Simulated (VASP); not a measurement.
# Ta2O5 (I4mm) in VASP: single point with PBEsol

Aim: the single point of Ta2O5 with PBEsol.

Program: VASP 6.6.1. These are calculated values, not measurements. Logs are shortened: lines on timing, memory, paths and dates and some standing lists are left out, and cuts for length are marked.

## Step 1: The cell of the first run

The structure is tetragonal, space group I4mm (No. 107). Conventional cell: a = 5.241 Å, b = 5.241 Å, c = 9.583 Å, α = 90.00°, β = 90.00°, γ = 90.00°. Ta (site symmetry 4mm) has 5 O at 1.86 to 2.18 Å within 2.5 Å. Within 2.5 Å of Ta (site symmetry 4mm) lie 5 O at 1.88 to 1.92 Å. O (site symmetry 4mm) has 2 Ta at 1.88 to 2.18 Å within 2.5 Å. O (site symmetry m) has 2 Ta at 1.86 to 1.92 Å within 2.5 Å.

## Step 2: Single point, PBEsol (atom 1 (Ta) moved -0.300 Å towards its neighbour atom 2 (Ta) at 3.769 Å)

Input file INCAR:

```
SYSTEM = Ta2O5
PREC = Accurate ; ENCUT = 520
EDIFF = 1E-7 ; ISMEAR = 0
SIGMA = 0.05 ; LREAL = .False.
LASPH = .True. ; NELM = 60
ALGO = Normal ; ISIF = 2
LWAVE = .False. ; LCHARG = .False.
GGA = PS ; NBANDS = 35
```

Input file KPOINTS:

```
regular mesh
0
Gamma
  8 8 8
  0 0 0
```

Input file POSCAR:

```
Ta2O5
1.0
   -2.6203667672      2.6203667672      4.7914434112
    2.6203667672     -2.6203667672      4.7914434112
    2.6203667672      2.6203667672     -4.7914434112
Ta O
2 5
Direct
    0.2279439810      0.2279439810      0.0000000000
    0.8033618254      0.8033618254      0.0000000000
    0.0000000000      0.0000000000      0.0000000000
    0.5000000000      0.0000000000      0.0000000000
    0.0000000000      0.5000000000      0.0000000000
    0.0000000000      0.0000000000      0.5000000000
    0.5000000000      0.5000000000      0.5000000000
```

Potentials or basis: VASP PAW PBE potentials, release 64 (Ta_pv, O).

The run is started by

```console
$ cat potpaw_PBE.64/Ta_pv/POTCAR potpaw_PBE.64/O/POTCAR > POTCAR
$ mpirun -np 1 vasp_std > vasp.out
```

OUTCAR:

```text
SYSTEM = Ta2O5
   PREC = Accurate
   ENCUT = 520
   EDIFF = 1E-7
   ISMEAR = 0
   LREAL = .False.
   LASPH = .True.
   NELM = 60
   ISIF = 2
   GGA = PS

 ion  position               nearest neighbor table
   1  0.228  0.228  0.000-   4 1.86   5 1.86   7 1.86   6 1.86   3 2.18
   2  0.803  0.803  0.000-   3 1.88   4 1.92   5 1.92   6 1.92   7 1.92
   3  0.000  0.000  0.000-   2 1.88   1 2.18
   4  0.500  0.000  0.000-   1 1.86   2 1.92
   5  0.000  0.500  0.000-   1 1.86   2 1.92
   6  0.000  0.000  0.500-   1 1.86   2 1.92
   7  0.500  0.500  0.500-   1 1.86   2 1.92

  LATTYP: Found a body centered tetragonal cell.
 ALAT       =     5.2407335344
 C/A-ratio  =     1.8285392225

  Lattice vectors:

 A1 = (  -2.6203667672,   2.6203667672,   4.7914434112)
 A2 = (   2.6203667672,  -2.6203667672,   4.7914434112)
 A3 = (   2.6203667672,   2.6203667672,  -4.7914434112)

Analysis of symmetry for initial positions (statically):
=====================================================================
 Subroutine PRICEL returns:
 Original cell was already a primitive cell.

 Routine SETGRP: Setting up the symmetry group for a
 body centered tetragonal supercell.

 Subroutine GETGRP returns: Found  8 space group operations
 (whereof  8 operations were pure point group operations)
 out of a pool of 16 trial point group operations.

The static configuration has the point symmetry C_4v.

Analysis of symmetry for dynamics (positions and initial velocities):
=====================================================================
 Subroutine PRICEL returns:
 Original cell was already a primitive cell.

 Routine SETGRP: Setting up the symmetry group for a
 body centered tetragonal supercell.

 Subroutine GETGRP returns: Found  8 space group operations
 (whereof  8 operations were pure point group operations)
 out of a pool of 16 trial point group operations.

The dynamic configuration has the point symmetry C_4v.

 Subroutine INISYM returns: Found  8 space group operations
 (whereof  8 operations are pure point group operations),
 and found     1 'primitive' translations

----------------------------------------------------------------------------------------

                                     Primitive cell

  volume of cell :     131.5984

  direct lattice vectors                    reciprocal lattice vectors
    -2.620366767  2.620366767  4.791443411     0.000000000  0.190812983  0.104352688
     2.620366767 -2.620366767  4.791443411     0.190812983  0.000000000  0.104352688
     2.620366767  2.620366767 -4.791443411     0.190812983  0.190812983  0.000000000

  length of vectors
     6.057274466  6.057274466  6.057274466     0.217483512  0.217483512  0.269850309

  position of ions in fractional coordinates (direct lattice)
     0.227943981  0.227943981  0.000000000
     0.803361825  0.803361825  0.000000000
     0.000000000  0.000000000  0.000000000
     0.500000000  1.000000000  0.000000000
     1.000000000  0.500000000  0.000000000
     0.000000000  0.000000000  0.500000000
     0.500000000  0.500000000  0.500000000

  ion indices of the primitive-cell ions
   primitive index   ion index
                 1           1
                 2           2
                 3           3
                 4           4
                 5           5
                 6           6
                 7           7

----------------------------------------------------------------------------------------

 KPOINTS: regular mesh

Automatic generation of k-mesh.
 Grid dimensions read from file:
 generate k-points for:    8    8    8

 Generating k-lattice:

  Cartesian coordinates                     Fractional coordinates (reciprocal lattice)
     0.000000000  0.023851623  0.013044086     0.125000000 -0.000000000  0.000000000
     0.023851623  0.000000000  0.013044086    -0.000000000  0.125000000  0.000000000
     0.023851623  0.023851623  0.000000000     0.000000000  0.000000000  0.125000000

  Length of vectors
     0.027185439  0.027185439  0.033731289

  Shift w.r.t. Gamma in fractional coordinates (k-lattice)
     0.000000000  0.000000000  0.000000000

 Subroutine IBZKPT returns following result:
 ===========================================

 Found     59 irreducible k-points:

 Following reciprocal coordinates:
            Coordinates               Weight
  0.000000  0.000000  0.000000      1.000000
  0.125000 -0.000000  0.000000      8.000000
  0.250000 -0.000000  0.000000      8.000000
  0.375000 -0.000000  0.000000      8.000000
  0.500000 -0.000000  0.000000      4.000000
  0.125000  0.125000  0.000000      8.000000
[... 16 lines left out ...]
  0.250000  0.125000  0.125000     16.000000
  0.375000  0.125000  0.125000      8.000000
 [... further k-points ...]
   k-points           NKPTS =     59   k-points in BZ     NKDIM =     59   number of bands    NBANDS=     35
   number of dos      NEDOS =    301   number of ions     NIONS =      7
   total plane-waves  NPLWV = 110592
   dimension x,y,z NGX =    48 NGY =   48 NGZ =   48
   dimension x,y,z NGXF=    96 NGYF=   96 NGZF=   96
   ions per type =               2   5
   NGX,Y,Z   is equivalent  to a cutoff of  13.17, 13.17, 13.17 a.u.
   NGXF,Y,Z  is equivalent  to a cutoff of  26.35, 26.35, 26.35 a.u.
 SYSTEM =  Ta2O5
   PREC   = accura    normal or accurate (medium, high low for compatibility)
   ISTART =      0    job   : 0-new  1-cont  2-samecut
   ICHARG =      2    charge: 1-file 2-atom 10-const
   ISPIN  =      1    spin polarized calculation?
   LNONCOLLINEAR =      F non collinear calculations
   LSORBIT =      F    spin-orbit coupling
   LASPH  =      T    aspherical Exc in radial PAW
   ENCUT  =  520.0 eV  38.22 Ry    6.18 a.u.  11.26 11.26 11.26*2*pi/ulx,y,z
   NELM   =     60;   NELMIN=  2; NELMDL= -5     # of ELM steps
   EDIFF  = 0.1E-06   stopping-criterion for ELM
   LREAL  =      F    real-space projection
   EDIFFG = 0.1E-05   stopping-criterion for IOM
   NSW    =      0    number of steps for IOM
   IBRION =     -1    ionic relax: 0-MD 1-quasi-New 2-CG
   NFREE  =      0    steps in history (QN), initial steepest desc. (CG)
   ISIF   =      2    stress and relaxation
   ISYM   =      2    0-nonsym 1-usesym 2-fastsym
   POTIM  = 0.5000    time-step for ionic-motion
   TEBEG  =    0.0;   TEEND  =   0.0 temperature during run
   PSTRESS=    0.0 pullay stress
   NELECT =      52.0000    total number of electrons
   NUPDOWN=      -1.0000    fix difference up-down
   EMIN   =  10.00;   EMAX   =-10.00  energy-range for DOS
   EFERMI =   0.00;   METHOD = LEGACY
   ISMEAR =     0;   SIGMA  =   0.05  broadening in eV -4-tet -1-fermi 0-gaus
   EFERMI_NEDOS =   21; number of points for ismear=-14 and -15
   IALGO  =     38    algorithm
   IMIX   =      4    mixing-type and parameters
     AMIX     =   0.40;   BMIX     =  1.00
     AMIX_MAG =   1.60;   BMIX_MAG =  1.00
  volume/ion in A,a.u.               =      18.80       126.87
  Fermi-wavevector in a.u.,A,eV,Ry     =   1.201321  2.270168 19.635552  1.443172
  Thomas-Fermi vector in A             =   2.337133
   LORBIT       =      0    0 simple, 1 ext, 2 COOP (PROOUT), +10 PAW based schemes
   GGA     = PS    functional components
   LHFCALC =     F    Hartree Fock is set to
   AEXX    =    0.0000 exact exchange contribution
   IVDW    =     0    specifies the selected vdW correction
   LEPSILON=     F    determine dielectric tensor
   LRPA    =     F    only Hartree local field effects (RPA)
 non-spin polarized calculation
 Gauss-broadening in eV      SIGMA  =   0.05
  energy-cutoff  :      520.00
  volume of cell :      131.60
 maximum number of plane-waves:      3572
 NGX is ok and might be reduce to    48
   NGX = 23   NGY = 23   NGZ = 23

 number of electron      52.0000005 magnetization

 Free energy of the ion-electron system (eV)
  ---------------------------------------------------
  ext. energy  EPLUGINS =         0.00000000
  ---------------------------------------------------
  free energy    TOTEN  =       -68.93375411 eV

  energy without entropy =      -68.93375411  energy(sigma->0) =      -68.93375411

 E-fermi :  -0.0553     XC(G=0):  -8.2015

 val. band max:       -0.3925951838   @ k =   0.0000   0.0000   0.0000
 cond. band min:       1.5649437448   @ k =   0.0000   0.0000   0.0000
 fundamental gap:      1.9575389286
 Fermi energy:        -0.0553032710

 k-point     1 :       0.0000    0.0000    0.0000
  band No.  band energies     occupation
      1     -35.2800      2.00000
      2     -35.2502      2.00000
      3     -35.2502      2.00000
      4     -35.1197      2.00000
      5     -34.9639      2.00000
      6     -34.9639      2.00000
[... 27 lines left out ...]
     34       6.1291      0.00000
     35       6.4051      0.00000

 k-point     2 :       0.1250   -0.0000    0.0000
  band No.  band energies     occupation
      1     -35.2802      2.00000
      2     -35.2481      2.00000
      3     -35.2472      2.00000
      4     -35.1189      2.00000
      5     -34.9671      2.00000
      6     -34.9670      2.00000
[... 27 lines left out ...]
     34       6.1886      0.00000
     35       6.2711      0.00000

 k-point     3 :       0.2500   -0.0000    0.0000
  band No.  band energies     occupation
      1     -35.2808      2.00000
      2     -35.2431      2.00000
      3     -35.2396      2.00000
      4     -35.1167      2.00000
      5     -34.9751      2.00000
      6     -34.9749      2.00000
[... 27 lines left out ...]
     34       5.8037      0.00000
     35       6.2453      0.00000
[... 723 lines left out ...]
 k-point    23 :       0.2500    0.1250    0.1250
  band No.  band energies     occupation
      1     -35.2809      2.00000
      2     -35.2508      2.00000
      3     -35.2361      2.00000
      4     -35.1166      2.00000
      5     -34.9823      2.00000
      6     -34.9646      2.00000
[... 27 lines left out ...]
     34       5.6051      0.00000
     35       6.4390      0.00000

 k-point    24 :       0.3750    0.1250    0.1250
  band No.  band energies     occupation
      1     -35.2810      2.00000
      2     -35.2457      2.00000
      3     -35.2422      2.00000
      4     -35.1169      2.00000
      5     -34.9728      2.00000
      6     -34.9728      2.00000
[... 27 lines left out ...]
     34       5.4425      0.00000
     35       6.6895      0.00000

 [... further k-points ...]

------------------------ aborting loop because EDIFF is reached ----------------------------------------

  FORCE on cell =-STRESS in cart. coord.  units (eV):
  Direction    XX          YY          ZZ          XY          YZ          ZX
  --------------------------------------------------------------------------------------
  -------------------------------------------------------------------------------------
  Total        8.9236464      8.9236464     -8.8651882      0.0000000     -0.0000000      0.0000000
  in kB      108.6431664    108.6431664   -107.9314523      0.0000000     -0.0000000      0.0000000
  external PRESSURE =      36.4516269 kB  Pullay stress =       0.0000000 kB

 VOLUME and BASIS-vectors are now :
 -----------------------------------------------------------------------------
  energy-cutoff  :      520.00
  volume of cell :      131.60
      direct lattice vectors                 reciprocal lattice vectors
    -2.620366767  2.620366767  4.791443411     0.000000000  0.190812983  0.104352688
     2.620366767 -2.620366767  4.791443411     0.190812983  0.000000000  0.104352688
     2.620366767  2.620366767 -4.791443411     0.190812983  0.190812983  0.000000000

 POSITION                                       TOTAL-FORCE (eV/Angst)
 -----------------------------------------------------------------------------------
      0.00000      0.00000      2.18436        -0.000000     -0.000000     -5.837493
      0.00000      0.00000      7.69853        -0.000000     -0.000000      3.067780
      0.00000      0.00000      0.00000        -0.000000     -0.000000      1.079419
     -1.31018      1.31018      2.39572        -0.807862      0.807862      0.422573
      1.31018     -1.31018      2.39572         0.807862     -0.807862      0.422573
      1.31018      1.31018     -2.39572        -0.807862     -0.807862      0.422573
      1.31018      1.31018      2.39572         0.807862      0.807862      0.422573
 -----------------------------------------------------------------------------------
    total drift:                               -0.000001     -0.000001      0.000079

  FREE ENERGIE OF THE ION-ELECTRON SYSTEM (eV)
  ---------------------------------------------------
  free  energy   TOTEN  =       -68.9337541123 eV

  energy  without entropy=      -68.9337541123  energy(sigma->0) =      -68.93375411
```

It took 4.1 min on 1 thread of Intel Xeon 6975P-C (Granite Rapids), shared host; peak memory 0.43 GiB.

Results:

| Item | Value |
| --- | --- |
| Free energy | -68.9338 eV |
| Pressure | 3.6 GPa |
| Largest force | 5.837 eV/Å |
| Band gap on the k mesh | 1.96 eV |

Forces on the atoms (eV/Å):
```
Ta   0.000  0.000 -5.837
Ta   0.000  0.000  3.068
O    0.000  0.000  1.079
O   -0.808  0.808  0.423
O    0.808 -0.808  0.423
O   -0.808 -0.808  0.423
O    0.808  0.808  0.423
```

Stress tensor (GPa, compression positive):
```
 10.86   0.00   0.00
  0.00  10.86   0.00
  0.00   0.00 -10.79
```

Levels at points of the mesh, in eV from the valence-band top:
```tsv
k point	band 24	band 25	band 26	band 27	band 28	band 29
(0.00, 0.00, 0.00)	-1.11	-1.11	0.00	1.96	1.96	2.42
(0.50, 0.00, 0.00)	-1.66	-0.88	-0.84	2.83	3.31	3.91
(0.50, 0.50, 0.00)	-2.12	-1.84	-1.69	2.50	2.86	3.64
(0.50, 0.50, 0.50)	-1.13	-1.13	0.00	2.02	3.37	3.52
```

Caveat: the cell differs from its parent crystal (atom 1 (Ta) moved -0.300 Å towards its neighbour atom 2 (Ta) at 3.769 Å); the cell stands under pressure; the PAW data sets were made with another functional, which shifts forces and pressure a little; spin-orbit coupling is left out, which moves the levels of the heavy elements. A k mesh can miss the band edges.
